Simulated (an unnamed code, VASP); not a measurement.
# Cross-check of CsSiCl3 between VASP and the unnamed code, part 2 of 2

One calculation is typed for both programs; each brings its own data sets. How far apart do they land? The cell is taken from a series of runs on this material, whose earlier steps may have relaxed, scaled, displaced or heated it; both programs get it as it stands.

VASP 6.6.1 and the unnamed code.

So far: Starting point; VASP: relaxation of cell and atoms, PBE.

The structure was built from a prototype and need not be the compound's stable phase.

## Step 3: unnamed code: relaxation of cell and atoms, PBE

Level of this step: the unnamed code beside VASP: Kohn-Sham DFT, plane waves, PBE (unnamed code).

The unnamed code runs on its default PAW (the set named soft_2) files.

The same cell, functional, mesh and smearing now go to the unnamed code, which takes its cutoff from its data sets.

The input, input.yaml:

```yaml
crystal:
  lattice:
    - [5.09998508, 0.0, 0.0]
    - [0.0, 5.09998508, 0.0]
    - [0.0, 0.0, 5.09998508]
  atoms:
    - { symbol: Cs, position: [0.0, 0.0, 0.0] }
    - { symbol: Cl, position: [0.0, 0.5, 0.5] }
    - { symbol: Cl, position: [0.5, 0.0, 0.5] }
    - { symbol: Cl, position: [0.5, 0.5, 0.0] }
    - { symbol: Si, position: [0.5, 0.5, 0.5] }
kpoints:
  mp_grid: { grid: [5, 5, 5] }
scf:
  occupations: { method: fermi_dirac, width: 0.05 }
hamiltonian:
  xc: pbe
  pseudopotentials: { kind: paw }
output:
  forces: true
  stress: true
relax:
  f_tol: 0.02
  max_steps: 50
  cell: {}
```

Run with:

```
dft run input.yaml --threads 4 --pin off --max-ram 8192MiB --backend cpu --events-out ev --progress --plain --runs-dir out
```

Numbers of over 12 decimals in the logs are rounded to 6 here.

The program printed:

```text
Engine: dft, aarch64-unknown-linux-gnu
Pseudopotentials: kind: paw
Pseudopotential: Cs, paw, valence charge 9, recommended cutoff 420 eV (normal), Cs.paw
Pseudopotential: Cl, paw, valence charge 7, recommended cutoff 420 eV (normal), Cl.paw
Pseudopotential: Si, paw, valence charge 4, recommended cutoff 420 eV (normal), Si.paw
Functional definition: PBE
  parameter kappa = 0.804
  parameter beta = 0.066725
  exchange = pbe_x(kappa = kappa, mu = beta*pi^2/3)
  correlation = pbe_c(beta = beta)
Crystal: 5 atoms, lattice volume = 132.650 Å³
Basis set: ecut = 420 eV, 2553 PW (Γ), exchange–correlation on 72×72×72 points (8 copies of the dense FFT grid, shifted against one another)
Bands: 22, of which v1, the nominal top of the filled ones, is band 17 counted from 1 (16 counted from 0)
Symmetry: 48 space group operations
Space group: Pm-3m (ITA 221), of the structure as read, at distance tolerance 5.1e-5 Å
k-points: 10 of 125
Non-local potential: Cs, projectors of the file, l = 0: 3, l = 1: 2, l = 2: 2, l = 3: 2
Non-local potential: Cl, projectors of the file, l = 0: 2, l = 1: 2, l = 2: 2
Non-local potential: Si, projectors of the file, l = 0: 2, l = 1: 2, l = 2: 2
PAW form: soft (Blöchl's): semilocal exchange-correlation on the pseudo side does not see the compensation charge
PAW one-centre angular grid: Cs, 194 points (default); XC on 64 Gauss nodes
PAW one-centre angular grid: Cl, 110 points (default); XC on 64 Gauss nodes
PAW one-centre angular grid: Si, 110 points (default); XC on 64 Gauss nodes
Initial density: superposition of atomic densities (neutral atoms: chi_scale 0, normalization atom), corrected by the library's trained network
Initial wavefunctions: pseudopotential atomic-orbital guess
Functional: x = pbe(κ = 0.804, μ = 0.219515), c = pbe(β = 0.066725)
SCF iter   1: F=—  HF=-9550.960154 eV  |F-HF|=—  |Δ(HF+E_count)|=         —  Δρ=2.52e-3  dr2=1.93e-2  ethr=1.77e-3  ⟨swp⟩=7.1  Hψ=1170  notcnv=0
preconditioner: auto → Resta (q_TF=auto, 2.174 Å⁻¹)  ε∞=3.6  [insulator: Δε(μ)=1.557 eV  Ē_g=11.220 eV  σ=0.050 eV  W_gap=1.00  n_scr=26 (ndim 8)  ℏωp=18.2 eV  f_vac=0.010  D(μ)=0.00/eV (n_scr^D=0)  ε∞_Penn≈3.6]
SCF iter   2: F=—  HF=-9550.953674 eV  |F-HF|=—  |Δ(HF+E_count)|=   6.48e-3  Δρ=1.10e-3  dr2=3.66e-3  ethr=5.69e-5  ⟨swp⟩=2.1  Hψ=454  notcnv=0  defer=3
SCF iter   3: F=—  HF=-9550.952501 eV  |F-HF|=—  |Δ(HF+E_count)|=   1.17e-3  Δρ=3.13e-4  dr2=4.23e-4  ethr=1.08e-5  ⟨swp⟩=2.1  Hψ=320  notcnv=0  defer=3
SCF iter   4: F=—  HF=-9550.952379 eV  |F-HF|=—  |Δ(HF+E_count)|=   1.22e-4  Δρ=1.03e-4  dr2=2.15e-5  ethr=1.25e-6  ⟨swp⟩=2.0  Hψ=358  notcnv=0  defer=3
SCF iter   5: F=—  HF=-9550.952406 eV  |F-HF|=—  |Δ(HF+E_count)|=   2.71e-5  Δρ=1.65e-5  dr2=4.11e-7  ethr=6.33e-8  ⟨swp⟩=2.4  Hψ=409  notcnv=0  defer=3
SCF iter   6: F=-9550.952406 eV  HF=-9550.952406 eV  |F-HF|=1.99e-8  |Δ(HF+E_count)|=   3.65e-7  Δρ=2.56e-6  dr2=7.26e-9  ethr=2.94e-10  ⟨swp⟩=4.5  Hψ=782  notcnv=0
SCF 1 converged in 6 iterations: F = -9550.952406 eV  dr2 = 7.26e-9
  greatest PAW one-centre occupation: 0.925 electrons in one spin orbital (limit 2), on the Cs atom at site 0 (counted from 0), in its partial waves of l = 0
relax step   1: F+E_penalty+E_count = -9550.95240616 eV  Δ(F+E_penalty+E_count) = +0.000e0 eV  max|allowed force component| = 7.856e-30 eV/Å  Δτ_max = 0.0000 Å  P = +2.175 GPa  Ω = 132.650 Å³  (6 SCF iters, dr2 threshold 1.00e-7 eV, accepted)
[...]
relax step   2: F+E_penalty+E_count = -9551.00483239 eV  Δ(F+E_penalty+E_count) = -5.243e-2 eV  max|allowed force component| = 8.020e-30 eV/Å  Δτ_max = 0.0000 Å  P = +0.689 GPa  Ω = 138.643 Å³  energy of the carried Pulay correction = -1.225e-4 eV  (5 SCF iters, dr2 threshold 5.00e-7 eV, accepted)
[...]
relax step   3: F+E_penalty+E_count = -9551.01167283 eV  Δ(F+E_penalty+E_count) = -6.840e-3 eV  max|allowed force component| = 2.893e-30 eV/Å  Δτ_max = 0.0000 Å  P = +0.067 GPa  Ω = 141.610 Å³  energy of the carried Pulay correction = -1.812e-4 eV  (5 SCF iters, dr2 threshold 5.00e-7 eV, accepted)
[...]
relax step   4: F+E_penalty+E_count = -9551.01173738 eV  Δ(F+E_penalty+E_count) = -6.455e-5 eV  max|allowed force component| = 2.209e-30 eV/Å  Δτ_max = 0.0000 Å  P = +0.002 GPa  Ω = 141.937 Å³  energy of the carried Pulay correction = -1.876e-4 eV  (4 SCF iters, dr2 threshold 1.12e-8 eV, accepted)
[...]
relax step   5: F+E_penalty+E_count = -9551.01202690 eV  Δ(F+E_penalty+E_count) = -2.895e-4 eV  max|allowed force component| = 1.650e-30 eV/Å  Δτ_max = 0.0000 Å  P = +0.007 GPa  Ω = 141.937 Å³  stress off target by 6.53e-3 GPa  SCF on the basis re-selected at this cell (its energy is not comparable with the rows above)  (5 SCF iters)
basis re-selected at this cell: Δ(F+E_penalty+E_count) = -2.895e-4 eV, ΔP = +0.004 GPa vs the last step (what re-selecting the basis moved, of the pressure what is left beyond the Pulay correction that the steps carried, after the strain that the cell walked since its last selection, with what the two solves' SCF thresholds leave and, on support functions, any second-order correction that the steps lacked; it is no m [...]
SCF converged after 5 iterations
Free energy (F): -9551.012027 eV
Harris-Foulkes:  -9551.012027 eV  (|F-HF|=1.82e-12)
Internal energy: -9551.012027 eV  (E = F + TS)
E sigma→0 (E₀):  -9551.012027 eV
Entropy (-TS):   -0.000000 eV (-0.000 meV/atom)
Fermi energy:    5.273958 eV
--- Per-component energies (eV) ---
  E_band       = -98.135216
  E_kinetic    = 660.909271
  E_local      = -949.947529  (includes V_loc(G=0)·N_el)
  E_nonlocal   = 142.132430
  E_hartree    = 299.525122
  E_xc         = -550.535227
  E_vxc        = -538.502670  (∫ρ·V_xc dr)
  E_paw        = -7555.309765  (= ΣΔE_a)
  E_vpaw       = -11.777288  (= ΣTr[D̂ρ^β])
  E_aug_tail   = 0.000280  (compensation charges beyond the density's cutoff)
  E_ewald      = -1597.786610
  E_smearing   = -0.000000  (= −TS)
  E_closure    = -0.000000  (closes the sum)
  Σ components = -9551.012027   (vs F -9551.012027, Δ=0.00e0)
--- Forces (eV/Å), atoms counted from 1 ---
  atom   1  Cs     0.00000000    -0.00000000    -0.00000000
  atom   2  Cl     0.00000000    -0.00000000     0.00000000
  atom   3  Cl     0.00000000    -0.00000000     0.00000000
  atom   4  Cl    -0.00000000    -0.00000000     0.00000000
  atom   5  Si     0.00000000    -0.00000000     0.00000000
  max |Σ_I F_I| component: 3.09e-30 eV/Å
--- Stress (GPa, compression-positive) ---
        0.006526       0.000000      -0.000000
        0.000000       0.006526       0.000000
       -0.000000       0.000000       0.006526
  P = ⅓ Tr σ = 0.0065 GPa (0.065 kbar)
--- Relaxed structure (4 steps of the walk, 4 accepted, 1 SCFs on fresh bases) ---
  F+E_penalty+E_count = -9551.01202690 eV   max|allowed force component| = 1.650e-30 eV/Å   (the final SCF, on the basis selected at the relaxed cell)
  cell:  # Å, volume = 141.9375 Å³
    - [5.216338, 0, 0]
    - [0, 5.216338, 0]
    - [0, 0, 5.216338]
  atoms:
    - { symbol: Cs, position: [0, 0, 0] }
    - { symbol: Cl, position: [0, 0.5, 0.5] }
    - { symbol: Cl, position: [0.5, 0, 0.5] }
    - { symbol: Cl, position: [0.5, 0.5, 0] }
    - { symbol: Si, position: [0.5, 0.5, 0.5] }
```

Elapsed: 3.1 s, on 4 threads of Arm Neoverse V1, shared host; peak memory 0.46 GiB.

## Step 4: Side by side

Known differences besides the potentials themselves: the cutoff is 420 eV in the unnamed code and 600 eV in VASP; the unnamed code adds a Pulay correction to the stress that steers its cell, VASP none. Total energies have different zeros and are not compared.

The two programs side by side:

```
                                         quantity  unnamed   VASP  difference
                                      volume (Å³)  141.94  142.19     -0.18 %
edge a after relaxation, in the typed setting (Å)   5.216   5.219     -0.06 %
```

## Step 5: Summary of results

```yaml
difference_in_volume_relaxation_of_cell_and_atoms_pbe: -0.18 %
```

In words: The difference in volume is -0.18 % (relaxation of cell and atoms, PBE), within the 1.2 % picked in this series as the mark of a large difference, as far as the stopping tolerances let one tell. How closely two codes agree says nothing of how well the functional describes the real material.

[Lines on the potential files, build, host, timing and source positions are cut from VASP's logs without a mark.]

[Logs are printed without paths, hosts, clocks, repeated set-up lines and the standing remarks that a program may print on its own settings, such as how far it seeks lower states.]

[Hosts, paths, dates, database ids (printed as entryN), source tags and the programs' standing remarks are cut or masked in the printed files.]

[VASP runs that did not converge can be left out without a line of their own.]
